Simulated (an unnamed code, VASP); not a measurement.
# GaAs: VASP beside the unnamed code, part 2 of 2

Wanted: the spread between two codes on one cell, functional and k mesh.

VASP 6.6.1 and the unnamed code.

So far. Step 2 (unnamed code: single point, LDA): The run ends at a pressure of -2.37 GPa, with forces up to 0.014 eV/Å.

**3. VASP: single point, LDA**

Level of this step: LDA; plane waves and PAW (Ga_d, As, Ga_d) (VASP).

The same cell, functional (in two slightly different forms), mesh and smearing now go to VASP, with its own data sets and cutoff.

Lines of VASP's logs that name or quote its potential files are left out.

INCAR

```
SYSTEM = GaAs
PREC = Accurate
ENCUT = 400
EDIFF = 1E-06
NELM = 100
ISMEAR = 0
SIGMA = 0.05
LREAL = Auto
ALGO = Normal
GGA = CA
LWAVE = .FALSE.
LCHARG = .FALSE.
NCORE = 8
ICORELEVEL = 1
```

POSCAR

```
GaAs
1.0
   11.9807713200      0.0000000000      0.0000000000
   -5.9903856600     10.3756523400      0.0000000000
    0.0000000000      0.0000000000     13.1722183800
Ga As Ga
1 36 35
Direct
    0.2222222233      0.1111111100      0.2500518900
    0.2222222233      0.1111111100      0.4369481100
    0.2222222233      0.1111111100      0.9369481100
    0.2222222233      0.4444444433      0.4369481100
    0.2222222233      0.4444444433      0.9369481100
    0.2222222233      0.7777777767      0.4369481100
    0.2222222233      0.7777777767      0.9369481100
    0.5555555567      0.1111111100      0.4369481100
    0.5555555567      0.1111111100      0.9369481100
    0.5555555567      0.4444444433      0.4369481100
    0.5555555567      0.4444444433      0.9369481100
    0.5555555567      0.7777777767      0.4369481100
    0.5555555567      0.7777777767      0.9369481100
    0.8888888900      0.1111111100      0.4369481100
    0.8888888900      0.1111111100      0.9369481100
    0.8888888900      0.4444444433      0.4369481100
    0.8888888900      0.4444444433      0.9369481100
    0.8888888900      0.7777777767      0.4369481100
    0.8888888900      0.7777777767      0.9369481100
    0.1111111100      0.2222222233      0.1869481100
    0.1111111100      0.2222222233      0.6869481100
    0.1111111100      0.5555555567      0.1869481100
    0.1111111100      0.5555555567      0.6869481100
    0.1111111100      0.8888888900      0.1869481100
    0.1111111100      0.8888888900      0.6869481100
    0.4444444433      0.2222222233      0.1869481100
    0.4444444433      0.2222222233      0.6869481100
    0.4444444433      0.5555555567      0.1869481100
    0.4444444433      0.5555555567      0.6869481100
    0.4444444433      0.8888888900      0.1869481100
    0.4444444433      0.8888888900      0.6869481100
    0.7777777767      0.2222222233      0.1869481100
    0.7777777767      0.2222222233      0.6869481100
    0.7777777767      0.5555555567      0.1869481100
    0.7777777767      0.5555555567      0.6869481100
    0.7777777767      0.8888888900      0.1869481100
    0.7777777767      0.8888888900      0.6869481100
    0.2222222233      0.1111111100      0.7500518900
    0.2222222233      0.4444444433      0.2500518900
    0.2222222233      0.4444444433      0.7500518900
    0.2222222233      0.7777777767      0.2500518900
    0.2222222233      0.7777777767      0.7500518900
    0.5555555567      0.1111111100      0.2500518900
    0.5555555567      0.1111111100      0.7500518900
    0.5555555567      0.4444444433      0.2500518900
    0.5555555567      0.4444444433      0.7500518900
    0.5555555567      0.7777777767      0.2500518900
    0.5555555567      0.7777777767      0.7500518900
    0.8888888900      0.1111111100      0.2500518900
    0.8888888900      0.1111111100      0.7500518900
    0.8888888900      0.4444444433      0.2500518900
    0.8888888900      0.4444444433      0.7500518900
    0.8888888900      0.7777777767      0.2500518900
    0.8888888900      0.7777777767      0.7500518900
    0.1111111100      0.2222222233      0.0000518850
    0.1111111100      0.2222222233      0.5000518850
    0.1111111100      0.5555555567      0.0000518850
    0.1111111100      0.5555555567      0.5000518850
    0.1111111100      0.8888888900      0.0000518850
    0.1111111100      0.8888888900      0.5000518850
    0.4444444433      0.2222222233      0.0000518850
    0.4444444433      0.2222222233      0.5000518850
    0.4444444433      0.5555555567      0.0000518850
    0.4444444433      0.5555555567      0.5000518850
    0.4444444433      0.8888888900      0.0000518850
    0.4444444433      0.8888888900      0.5000518850
    0.7777777767      0.2222222233      0.0000518850
    0.7777777767      0.2222222233      0.5000518850
    0.7777777767      0.5555555567      0.0000518850
    0.7777777767      0.5555555567      0.5000518850
    0.7777777767      0.8888888900      0.0000518850
    0.7777777767      0.8888888900      0.5000518850
```

KPOINTS

```
Automatic mesh
0
Gamma
3 3 2
0 0 0
```

Potentials, in the order of the species: Ga_d, As and Ga_d (PBE family, release 64).

Command:

```
$ mpirun -np 8 vasp_std
```

Numbers of over 12 decimals in the logs are rounded to 6 here.

The program printed:

```text
[banner, memory and clock lines left out]
running    8 mpi-ranks, on    1 nodes
[...]
|                                                                             |
|           W    W    AA    RRRRR   N    N  II  N    N   GGGG   !!!           |
|           W    W   A  A   R    R  NN   N  II  NN   N  G    G  !!!           |
|           W    W  A    A  R    R  N N  N  II  N N  N  G       !!!           |
|           W WW W  AAAAAA  RRRRR   N  N N  II  N  N N  G  GGG   !            |
|           WW  WW  A    A  R   R   N   NN  II  N   NN  G    G                |
|           W    W  A    A  R    R  N    N  II  N    N   GGGG   !!!           |
|                                                                             |
|     For optimal performance we recommend to set                             |
|       NCORE = 2 up to number-of-cores-per-socket                            |
|     NCORE specifies how many cores store one orbital (NPAR=cpu/NCORE).      |
|     This setting can greatly improve the performance of VASP for DFT.       |
[...]
|                                                                             |
|     You enforced a specific xc type in the INCAR file but a different       |
|     [... a line on the potential file left out ...]
|     I HOPE YOU KNOW WHAT YOU ARE DOING!                                     |
|                                                                             |

 LDA part: xc-table for (Slater(with rela. corr.)+CA(PZ))
 , standard interpolation
 POSCAR, INCAR and KPOINTS ok, starting setup
[...]
entering main loop
       N       E                     dE             d eps       ncg     rms          rms(c)
DAV:   1     0.735924151985E+04    0.73592E+04   -0.21921E+05  4656   0.203E+03
DAV:   2     0.127283728781E+04   -0.60864E+04   -0.59257E+04  4984   0.579E+02
DAV:   3    -0.162495004750E+03   -0.14353E+04   -0.13172E+04  5480   0.204E+02
DAV:   4    -0.345005197004E+03   -0.18251E+03   -0.17740E+03  5800   0.663E+01
[...]
DAV:  19    -0.347635829516E+03    0.21671E-05   -0.10564E-05  5072   0.503E-02    0.198E-03
DAV:  20    -0.347635830781E+03   -0.12657E-05   -0.11692E-05  4544   0.137E-02    0.461E-03
DAV:  21    -0.347635830896E+03   -0.11412E-06   -0.18491E-06  2928   0.434E-03
   1 F= -.34763583E+03 E0= -.34763583E+03  d E =-.897956E-06
```

From OUTCAR (step 3):

```text
  Total      -23.0510862    -23.0510863    -23.2480185     -0.0000000     -0.0000000      0.0000000
  in kB      -22.5550017    -22.5550018    -22.7476958     -0.0000000     -0.0000000      0.0000000
  external PRESSURE =     -22.6192331 kB  Pullay stress =       0.0000000 kB

 POSITION                                       TOTAL-FORCE (eV/Angst)
 -----------------------------------------------------------------------------------
      1.99680      1.15285      3.29374        -0.000000      0.000000     -0.012714
      1.99680      1.15285      5.75558        -0.000000      0.000000      0.011451
      1.99680      1.15285     12.34169        -0.000000      0.000000      0.011467
      0.00000      4.61140      5.75558        -0.002420      0.002418      0.009151
      0.00000      4.61140     12.34169        -0.002407      0.002417      0.009151
     -1.99680      8.06995      5.75558         0.000884     -0.003305      0.009151
     -1.99680      8.06995     12.34169         0.000890     -0.003294      0.009151
      5.99039      1.15285      5.75558         0.003304      0.000887      0.009151
      5.99039      1.15285     12.34169         0.003297      0.000876      0.009151
      3.99359      4.61140      5.75558         0.002420      0.002418      0.009151
      3.99359      4.61140     12.34169         0.002407      0.002417      0.009151
      1.99680      8.06995      5.75558        -0.000000      0.000000      0.007179
      1.99680      8.06995     12.34169        -0.000000      0.000000      0.007182
      9.98398      1.15285      5.75558        -0.003304      0.000887      0.009151
[...]
-----------------------------------------------------------------------------------
    total drift:                                0.000300     -0.000177      0.040924

  FREE ENERGIE OF THE ION-ELECTRON SYSTEM (eV)
  ---------------------------------------------------
  free  energy   TOTEN  =      -347.6358308956 eV

  energy  without entropy=     -347.6358299976  energy(sigma->0) =     -347.63583045

[... 1 further part left out ...]
```

These are scalar-relativistic Kohn-Sham levels of the ground state, with no core hole, so they are not binding energies. The PAW data sets were made with PBE, though LDA sets exist; this is a small mismatch.

**4. Side by side**

Known differences besides the PAW data sets themselves: the two LDA forms differ slightly; the data sets hold 1008 valence electrons in the unnamed code (default PAW (the set named soft_2) files) and 648 in VASP; the cutoff is 420 eV in the unnamed code and 400 eV in VASP (PREC = Accurate, projectors in real space); the unnamed code makes its cores anew for this functional, VASP keeps those of its PBE data sets. Total energies have different zeros and are not compared.

Compared:

| quantity | unnamed code | VASP | difference |
| --- | --- | --- | --- |
| pressure (GPa) | -2.37 | -2.26 | -0.11 |
| gap on the k mesh (eV) | 0.238 | 0.292 | -0.053 |

At this near-relaxed geometry the largest component of a force difference is 7 meV/Å. The unnamed code's pressure holds a Pulay correction of 0.03 GPa; VASP's holds none.

**5. Results**

| Item | Value |
| --- | --- |
| difference in gap on the k mesh (single point, LDA) | -0.053 eV |

What this shows: The difference in gap on the k mesh is -0.053 eV (single point, LDA), within the 0.08 eV picked in this series as the mark of a large difference. Differences of this kind measure data sets and numerical settings, not the functional's error against experiment.

[Lines on the potential files, build, host, timing and source positions are cut from VASP's logs without a mark.]

[Logs are printed without paths, hosts, clocks, repeated set-up lines and the standing remarks that a program may print on its own settings, such as how far it seeks lower states.]

[Hosts, paths, dates, database ids (printed as entryN), source tags and the programs' standing remarks are cut or masked in the printed files.]
